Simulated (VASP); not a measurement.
# Fe2B: input slips in a magnetic run and what they do

Some runs on the magnet Fe2B get a fault in the input on purpose. Which of them show, and how? The starting structure is a measured crystal structure from the Crystallography Open Database. The reference starts from ferromagnetic moments.

Main program and level: VASP 6.6.1; Kohn-Sham DFT with plane waves and PAW; PBEsol.

The database entry behind the starting cell differs from later determinations by our own check (0.1 to 0.3 % short, probably kX units), so it need not match the best structure at ambient conditions.

**1. Set-up**

Symmetry: I4/mcm, No. 140, tetragonal system. The conventional cell has a = 5.099 Å, b = 5.099 Å, c = 4.240 Å, α = 90.00°, β = 90.00°, γ = 90.00°. Fe has 4 B at 2.18 Å and 3 Fe at 2.41 to 2.43 Å nearest. B has 2 B at 2.12 Å and 8 Fe at 2.18 Å nearest. Farther neighbours are not listed.

Structure file:

```xyz
6
Lattice="-2.5495 2.5495 2.1200 2.5495 -2.5495 2.1200 2.5495 2.5495 -2.1200" Properties=species:S:1:pos:R:3 pbc="T T T"
Fe    1.6980    0.8515    2.1200
Fe   -0.8515    1.6980    2.1200
Fe    0.8515    1.6980    0.0000
Fe    3.4010    0.8515    0.0000
B     0.0000    0.0000    1.0600
B     0.0000    0.0000    3.1800
```

**2. Reference run**

Input file INCAR:

```
SYSTEM = Fe2B
PREC = Accurate
ENCUT = 400
EDIFF = 1E-06
NELM = 150
ISMEAR = 1
SIGMA = 0.15
LREAL = .FALSE.
ALGO = Normal
GGA = PS
NBANDS = 28
ISPIN = 2
MAGMOM = 3 3 3 3 0 0
LMAXMIX = 4
LORBIT = 11
LWAVE = .FALSE.
LCHARG = .FALSE.
KPAR = 4
```

Input file POSCAR:

```
Fe2B
1.0
   -2.5495000000      2.5495000000      2.1200000000
    2.5495000000     -2.5495000000      2.1200000000
    2.5495000000      2.5495000000     -2.1200000000
Fe B
4 2
Direct
    0.6670000000      0.8330000000      0.5000000000
    0.8330000000      0.3330000000      0.1660000000
    0.3330000000      0.1670000000      0.5000000000
    0.1670000000      0.6670000000      0.8340000000
    0.2500000000      0.2500000000      0.0000000000
    0.7500000000      0.7500000000      0.0000000000
```

Input file KPOINTS:

```
Automatic mesh
0
Gamma
10 10 10
0 0 0
```

Potentials, in the order of the species: Fe and B (PBE family, release 64).

Launch:

```
> mpirun -np 4 vasp_std
```

Log:

```text
[banner, memory and clock lines left out]
running    4 mpi-ranks, on    1 nodes
 distrk:  each k-point on    1 cores,    4 groups
 distr:  one band on    1 cores,    1 groups

 POSCAR found type information on POSCAR FeB
 POSCAR found :  2 types and       6 ions
|                                                                             |
|               ----> ADVICE to this user running VASP <----                  |
|                                                                             |
|     You enforced a specific xc type in the INCAR file but a different       |
|     [... a line on the potential file left out ...]
|     I HOPE YOU KNOW WHAT YOU ARE DOING!                                     |
|                                                                             |

 LDA part: xc-table for (Slater+PW92), standard interpolation
 POSCAR, INCAR and KPOINTS ok, starting setup
 FFT: planning ... GRIDC
 FFT: planning ... GRID_SOFT
 FFT: planning ... GRID
 WAVECAR not read
 entering main loop
       N       E                     dE             d eps       ncg     rms          rms(c)
DAV:   1     0.242402586195E+03    0.24240E+03   -0.13960E+04 11424   0.141E+03
DAV:   2    -0.399855503280E+02   -0.28239E+03   -0.26809E+03 11428   0.338E+02
DAV:   3    -0.602549528942E+02   -0.20269E+02   -0.18588E+02 13540   0.111E+02
DAV:   4    -0.611766147887E+02   -0.92166E+00   -0.90326E+00 15228   0.230E+01
DAV:   5    -0.611976750248E+02   -0.21060E-01   -0.21024E-01 14568   0.304E+00    0.338E+01
DAV:   6    -0.560625463618E+02    0.51351E+01   -0.10368E+02 15820   0.134E+02    0.199E+01
DAV:   7    -0.519122337054E+02    0.41503E+01   -0.21738E+01 14000   0.671E+01    0.889E+00
DAV:   8    -0.519344386776E+02   -0.22205E-01   -0.14167E+00 13336   0.812E+00    0.328E+00
DAV:   9    -0.518588484191E+02    0.75590E-01   -0.14787E-01 14960   0.494E+00    0.107E+00
DAV:  10    -0.518515679051E+02    0.72805E-02   -0.12353E-02 13996   0.916E-01    0.379E-01
DAV:  11    -0.518506122801E+02    0.95562E-03   -0.17260E-03 12424   0.450E-01    0.961E-02
DAV:  12    -0.518506143337E+02   -0.20536E-05   -0.81730E-05 15232   0.813E-02    0.377E-02
DAV:  13    -0.518506176024E+02   -0.32687E-05   -0.22283E-05 15800   0.392E-02    0.148E-02
DAV:  14    -0.518506180532E+02   -0.45078E-06   -0.30255E-06  9076   0.217E-02
   1 F= -.51850618E+02 E0= -.51850656E+02  d E =0.112672E-03  mag=     7.4301
```

It took 39 s on 4 MPI ranks of AMD EPYC 9R45, shared host; peak memory 1.1 GiB; 2.5 min of CPU time.

Lines that name or quote the potential files are left out of all logs, and their timing lines are given in words.

Parts of OUTCAR (step 2):

```text
ion  position               nearest neighbor table
   1  0.667  0.833  0.500-   5 2.18   6 2.18   6 2.18   5 2.18   3 2.41   3 2.43   3 2.43   4 2.69
                             2 2.69   2 2.69   4 2.69   4 2.72   2 2.72   4 2.72   2 2.72
   2  0.833  0.333  0.166-   5 2.18   6 2.18   6 2.18   5 2.18   4 2.41   4 2.43   4 2.43   1 2.69
                             3 2.69   3 2.69   1 2.69   3 2.72   1 2.72   3 2.72   1 2.72
   3  0.333  0.167  0.500-   6 2.18   5 2.18   5 2.18   6 2.18   1 2.41   1 2.43   1 2.43   2 2.69
                             4 2.69   4 2.69   2 2.69   2 2.72   4 2.72   4 2.72   2 2.72
   4  0.167  0.667  0.834-   6 2.18   5 2.18   5 2.18   6 2.18   2 2.41   2 2.43   2 2.43   3 2.69
                             1 2.69   1 2.69   3 2.69   3 2.72   1 2.72   1 2.72   3 2.72
   5  0.250  0.250  0.000-   6 2.12   6 2.12   2 2.18   3 2.18   4 2.18   2 2.18   3 2.18   4 2.18
                             1 2.18   1 2.18
   6  0.750  0.750  0.000-   5 2.12   5 2.12   1 2.18   2 2.18   4 2.18   3 2.18   1 2.18   3 2.18
                             4 2.18   2 2.18

  LATTYP: Found a body centered tetragonal cell.
 ALAT       =     5.0990000000
 C/A-ratio  =     0.8315355952

 Subroutine GETGRP returns: Found 16 space group operations
 (whereof  8 operations were pure point group operations)

The static configuration has the point symmetry C_4h.
 The point group associated with its full space group is D_4h.

 Found    102 irreducible k-points:

   k-points           NKPTS =    102   k-points in BZ     NKDIM =    102   number of bands    NBANDS=     28

   dimension x,y,z NGX =    28 NGY =   28 NGZ =   28
   dimension x,y,z NGXF=    56 NGYF=   56 NGZF=   56

   ENCUT  =  400.0 eV  29.40 Ry    5.42 a.u.   6.82  6.82  6.82*2*pi/ulx,y,z

   NELECT =      38.0000    total number of electrons

 k-points in reciprocal lattice and weights: Automatic mesh
   0.00000000  0.00000000  0.00000000       0.001
   0.10000000  0.00000000 -0.00000000       0.008
   0.20000000  0.00000000 -0.00000000       0.008
   0.30000000  0.00000000  0.00000000       0.008
   0.40000000  0.00000000  0.00000000       0.008
   0.50000000  0.00000000 -0.00000000       0.004
   0.10000000  0.10000000 -0.00000000       0.008
   0.20000000  0.10000000 -0.00000000       0.016
   0.30000000  0.10000000 -0.00000000       0.016
[...]
-0.40000000 -0.40000000  0.40000000       0.002
   0.50000000  0.50000000  0.50000000       0.001

 average (electrostatic) potential at core
       1 -42.3034       2 -42.3034       3 -42.3034       4 -42.3034       5 -26.0191
       6 -26.0191

 E-fermi :   6.8814

 spin component 1
 k-point     1 :       0.0000    0.0000    0.0000
  band No.  band energies     occupation
    ...
     17       5.0688      1.00000
     18       5.3019      1.00000
     19       5.8666      1.00000
     20       5.8666      1.00000
     21       6.3082      1.00000
     22       7.2854     -0.00047
     23       8.3606     -0.00000
     24       8.3606     -0.00000
     25       9.8618     -0.00000
     26       9.8618     -0.00000
    ...

 k-point     2 :       0.1000    0.0000   -0.0000
  band No.  band energies     occupation
    ...
     17       5.1104      1.00000
     18       5.4160      1.00000
     19       5.8509      1.00000
     20       5.8700      1.00000
     21       6.2523      1.00000
     22       7.2200     -0.00319
     23       8.0867     -0.00000
     24       8.1293     -0.00000
     25       9.6284     -0.00000
     26       9.8987      0.00000
    ...

 k-point     3 :       0.2000    0.0000   -0.0000
  band No.  band energies     occupation
    ...
     17       5.2539      1.00000
     18       5.5872      1.00000
     19       5.8234      1.00000
     20       5.8914      1.00000
     21       6.1092      1.00000
     22       6.8943      0.42738
     23       7.5711     -0.00000
     24       7.9615     -0.00000
     25       8.9261     -0.00000
     26       9.8507     -0.00000
    ...

 k-point     4 :       0.3000    0.0000    0.0000
  band No.  band energies     occupation
    ...
     18       5.6627      1.00000
     19       5.7964      1.00000
     20       5.9251      1.00000
     21       5.9807      1.00000
     22       6.4583      1.00025
     23       7.1212     -0.02311
     24       7.9390     -0.00000
     25       8.1850     -0.00000
     26       9.6431     -0.00000
     27      11.7816      0.00000
    ...

 k-point     5 :       0.4000    0.0000    0.0000
  band No.  band energies     occupation
    ...
     19       5.8802      1.00000
     20       5.9437      1.00000
     21       5.9643      1.00000
     22       6.1819      1.00000
     23       6.7669      0.98003
     24       7.0872     -0.03274
     25       8.4971     -0.00000
     26       9.3116     -0.00000
     27      12.2643      0.00000
     28      12.7161      0.00000

 k-point     6 :       0.5000    0.0000   -0.0000
  band No.  band energies     occupation
    ...
     20       5.9788      1.00000
     21       6.1981      1.00000
     22       6.1981      1.00000
     23       6.5228      1.00186
     24       6.5228      1.00186
     25       8.9096     -0.00000
     26       8.9096     -0.00000
     27      13.0036      0.00000
     28      13.0079      0.00000

  Total       -5.1833210     -5.1833210     -4.2965664      0.0000000      0.0000000      0.0000000
  in kB     -150.6651494   -150.6651494   -124.8895847      0.0000000      0.0000000      0.0000000
  external PRESSURE =    -142.0732945 kB  Pullay stress =       0.0000000 kB

  energy-cutoff  :      400.00
  volume of cell :       55.12
      direct lattice vectors                 reciprocal lattice vectors
    -2.549500000  2.549500000  2.120000000     0.000000000  0.196116886  0.235849057
     2.549500000 -2.549500000  2.120000000     0.196116886  0.000000000  0.235849057
     2.549500000  2.549500000 -2.120000000     0.196116886  0.196116886  0.000000000

 POSITION                                       TOTAL-FORCE (eV/Angst)
 -----------------------------------------------------------------------------------
      1.69797      0.85153      2.12000         0.032711     -0.032711      0.000000
     -0.85153      1.69797      2.12000         0.032711      0.032711      0.000000
      0.85153      1.69797      0.00000        -0.032711      0.032711      0.000000
      3.40103      0.85153      0.00000        -0.032711     -0.032711     -0.000000
      0.00000      0.00000      1.06000        -0.000000      0.000000      0.000000
      0.00000      0.00000      3.18000        -0.000000      0.000000      0.000000
 -----------------------------------------------------------------------------------
    total drift:                               -0.000000     -0.000000      0.000000

  FREE ENERGIE OF THE ION-ELECTRON SYSTEM (eV)
  ---------------------------------------------------
  free  energy   TOTEN  =       -51.8506180532 eV

  energy  without entropy=      -51.8507307252  energy(sigma->0) =      -51.85065561

 total charge
# of ion       s       p       d       tot
------------------------------------------
    1        0.465   0.646   6.333   7.444
    2        0.465   0.646   6.333   7.444
    3        0.465   0.646   6.333   7.444
    4        0.465   0.646   6.333   7.444
    5        0.675   1.118   0.000   1.793
    6        0.675   1.118   0.000   1.793
--------------------------------------------------
tot          3.212   4.820  25.331  33.363

 magnetization (x)
# of ion       s       p       d       tot
------------------------------------------
    1       -0.003  -0.027   1.945   1.915
    2       -0.003  -0.027   1.945   1.915
    3       -0.003  -0.027   1.945   1.915
    4       -0.003  -0.027   1.945   1.915
    5       -0.024  -0.093   0.000  -0.117
    6       -0.024  -0.093   0.000  -0.117
--------------------------------------------------
tot         -0.062  -0.292   7.781   7.427

[... 6 further parts left out ...]
```

The PAW data sets were made with PBE, which is usual practice but a small mismatch for other functionals. At this level the cell is under a tension of 14.2 GPa, so at these settings it is away from equilibrium.

Reference: the moments inside the Fe spheres have a mean size of 1.92 μB, and the cell carries 7.43 μB, with no gap.

**3. Run with too few electronic steps**

A slip made on purpose: too few electronic steps. Against step 2 the input has NELM = 5.

INCAR: that of step 2 with these lines changed.

```diff
@@ -4,3 +4,3 @@
 EDIFF = 1E-06
-NELM = 150
+NELM = 5
 ISMEAR = 1
```

POSCAR is that of step 2.

KPOINTS is that of step 2.

Launch:

```
> mpirun -np 4 vasp_std
```

Log:

```text
[banner, memory and clock lines left out]
running    4 mpi-ranks, on    1 nodes
[...]
[... a notice as in an earlier step ...]

 LDA part: xc-table for (Slater+PW92), standard interpolation
 POSCAR, INCAR and KPOINTS ok, starting setup
[...]
entering main loop
       N       E                     dE             d eps       ncg     rms          rms(c)
[... 4 cycles as in an earlier step ...]
DAV:   5    -0.611976750248E+02   -0.21060E-01   -0.21024E-01 14568   0.304E+00
|                                                                             |
|           W    W    AA    RRRRR   N    N  II  N    N   GGGG   !!!           |
|           W    W   A  A   R    R  NN   N  II  NN   N  G    G  !!!           |
|           W    W  A    A  R    R  N N  N  II  N N  N  G       !!!           |
|           W WW W  AAAAAA  RRRRR   N  N N  II  N  N N  G  GGG   !            |
|           WW  WW  A    A  R   R   N   NN  II  N   NN  G    G                |
|           W    W  A    A  R    R  N    N  II  N    N   GGGG   !!!           |
|                                                                             |
|     The electronic self-consistency was not achieved in the given           |
|     number of steps (NELM). The forces and other quantities evaluated       |
|     might not be reliable so examine the results carefully. If you find     |
|     spurious results, we suggest increasing NELM, if you were close to      |
|     convergence or switching to a different ALGO or adjusting the           |
|     density mixing parameters otherwise.                                    |
|                                                                             |

   1 F= -.61197675E+02 E0= -.61196032E+02  d E =-.492895E-02  mag=     7.0035
```

It took 15 s on 4 MPI ranks; peak memory 1 GiB.

OUTCAR, selected parts (step 3):

```text
  Total     -201.2188143   -201.2188143   -189.6433706      0.0000000      0.0000000      0.0000000
  in kB    -5848.8877021  -5848.8877021  -5512.4208048      0.0000000      0.0000000      0.0000000
  external PRESSURE =   -5736.7320697 kB  Pullay stress =       0.0000000 kB

 POSITION                                       TOTAL-FORCE (eV/Angst)
 -----------------------------------------------------------------------------------
      1.69797      0.85153      2.12000        -0.789914      0.789914      0.000000
     -0.85153      1.69797      2.12000        -0.789914     -0.789914     -0.000000
      0.85153      1.69797      0.00000         0.789914     -0.789914     -0.000000
      3.40103      0.85153      0.00000         0.789914      0.789914      0.000000
      0.00000      0.00000      1.06000         0.000000     -0.000000     -0.000000
      0.00000      0.00000      3.18000         0.000000      0.000000     -0.000000
 -----------------------------------------------------------------------------------
    total drift:                               -0.000000     -0.000000      0.000000

  FREE ENERGIE OF THE ION-ELECTRON SYSTEM (eV)
  ---------------------------------------------------
  free  energy   TOTEN  =       -61.1976750248 eV

  energy  without entropy=      -61.1927460727  energy(sigma->0) =      -61.19603204

 magnetization (x)
# of ion       s       p       d       tot
------------------------------------------
    1        0.006   0.016   1.952   1.974
    2        0.006   0.016   1.952   1.974
    3        0.006   0.016   1.952   1.974
    4        0.006   0.016   1.952   1.974
    5       -0.025  -0.068   0.000  -0.094
    6       -0.025  -0.068   0.000  -0.094
--------------------------------------------------
tot         -0.027  -0.074   7.808   7.707

[... 2 parts as in an earlier step ...]

[... 1 further part left out ...]
[key lines of the parts left out:]
E-fermi :   9.6576
```

The electronic loop didn't reach EDIFF within its 5 cycles (NELM).

**4. Run with starting moments of zero**

A slip made on purpose: starting moments of zero. Against step 2 the input has MAGMOM = 0 0 0 0 0 0 (also changed: NELM).

INCAR: that of step 3 with these lines changed.

```diff
@@ -4,3 +4,3 @@
 EDIFF = 1E-06
-NELM = 5
+NELM = 60
 ISMEAR = 1
@@ -12,3 +12,3 @@
 ISPIN = 2
-MAGMOM = 3 3 3 3 0 0
+MAGMOM = 0 0 0 0 0 0
 LMAXMIX = 4
```

POSCAR is that of step 3.

KPOINTS is that of step 3.

Launch:

```
> mpirun -np 4 vasp_std
```

Log:

```text
[... set-up lines as in an earlier step ...]
 entering main loop
       N       E                     dE             d eps       ncg     rms          rms(c)
DAV:   1     0.239442825499E+03    0.23944E+03   -0.13585E+04 11424   0.138E+03
DAV:   2    -0.418747617726E+02   -0.28132E+03   -0.26878E+03 11428   0.337E+02
DAV:   3    -0.615180352802E+02   -0.19643E+02   -0.18202E+02 13496   0.108E+02
DAV:   4    -0.624832090606E+02   -0.96517E+00   -0.94665E+00 15224   0.232E+01
[...]
DAV:  18    -0.509886259483E+02    0.68860E-05   -0.66424E-06 12460   0.180E-02    0.233E-02
DAV:  19    -0.509886231286E+02    0.28197E-05   -0.73591E-06 12512   0.173E-02    0.722E-03
DAV:  20    -0.509886228517E+02    0.27686E-06   -0.96936E-07  6460   0.565E-03
   1 F= -.50988623E+02 E0= -.50986504E+02  d E =-.635574E-02  mag=     0.0000
```

Run time: 54 s. Hardware: 4 MPI ranks; peak memory 1.1 GiB.

Parts of OUTCAR (step 4):

```text
  Total      -10.2505455    -10.2505455     -8.0001662      0.0000000      0.0000000      0.0000000
  in kB     -297.9556841   -297.9556841   -232.5432333      0.0000000      0.0000000      0.0000000
  external PRESSURE =    -276.1515338 kB  Pullay stress =       0.0000000 kB

 POSITION                                       TOTAL-FORCE (eV/Angst)
 -----------------------------------------------------------------------------------
      1.69797      0.85153      2.12000         0.167584     -0.167584     -0.000000
     -0.85153      1.69797      2.12000         0.167584      0.167584     -0.000000
      0.85153      1.69797      0.00000        -0.167584      0.167584      0.000000
      3.40103      0.85153      0.00000        -0.167584     -0.167584      0.000000
      0.00000      0.00000      1.06000         0.000000     -0.000000     -0.000000
      0.00000      0.00000      3.18000         0.000000     -0.000000     -0.000000
 -----------------------------------------------------------------------------------
    total drift:                               -0.000000     -0.000000      0.000000

  FREE ENERGIE OF THE ION-ELECTRON SYSTEM (eV)
  ---------------------------------------------------
  free  energy   TOTEN  =       -50.9886228517 eV

  energy  without entropy=      -50.9822671097  energy(sigma->0) =      -50.98650427

 magnetization (x)
# of ion       s       p       d       tot
------------------------------------------
    1       -0.000   0.000  -0.000  -0.000
    2       -0.000   0.000  -0.000  -0.000
    3       -0.000   0.000  -0.000  -0.000
    4       -0.000   0.000  -0.000  -0.000
    5        0.000   0.000   0.000   0.000
    6        0.000   0.000   0.000   0.000
--------------------------------------------------
tot          0.000   0.000  -0.000  -0.000

[... 2 parts as in an earlier step ...]

[... 1 further part left out ...]
[key lines of the parts left out:]
E-fermi :   6.7485
```

Starting moments of zero: the moments inside the Fe spheres have a mean size of 0.00 μB, and the cell carries 0.00 μB, with no gap.

(Continued in part 2 of 2.)

[Lines on the potential files, build, host, timing and source positions are cut from VASP's logs without a mark.]

[Logs are printed without paths, hosts, clocks, repeated set-up lines and the standing remarks that a program may print on its own settings, such as how far it seeks lower states.]

[Hosts, paths, dates, database ids (printed as entryN), source tags and the programs' standing remarks are cut or masked in the printed files.]
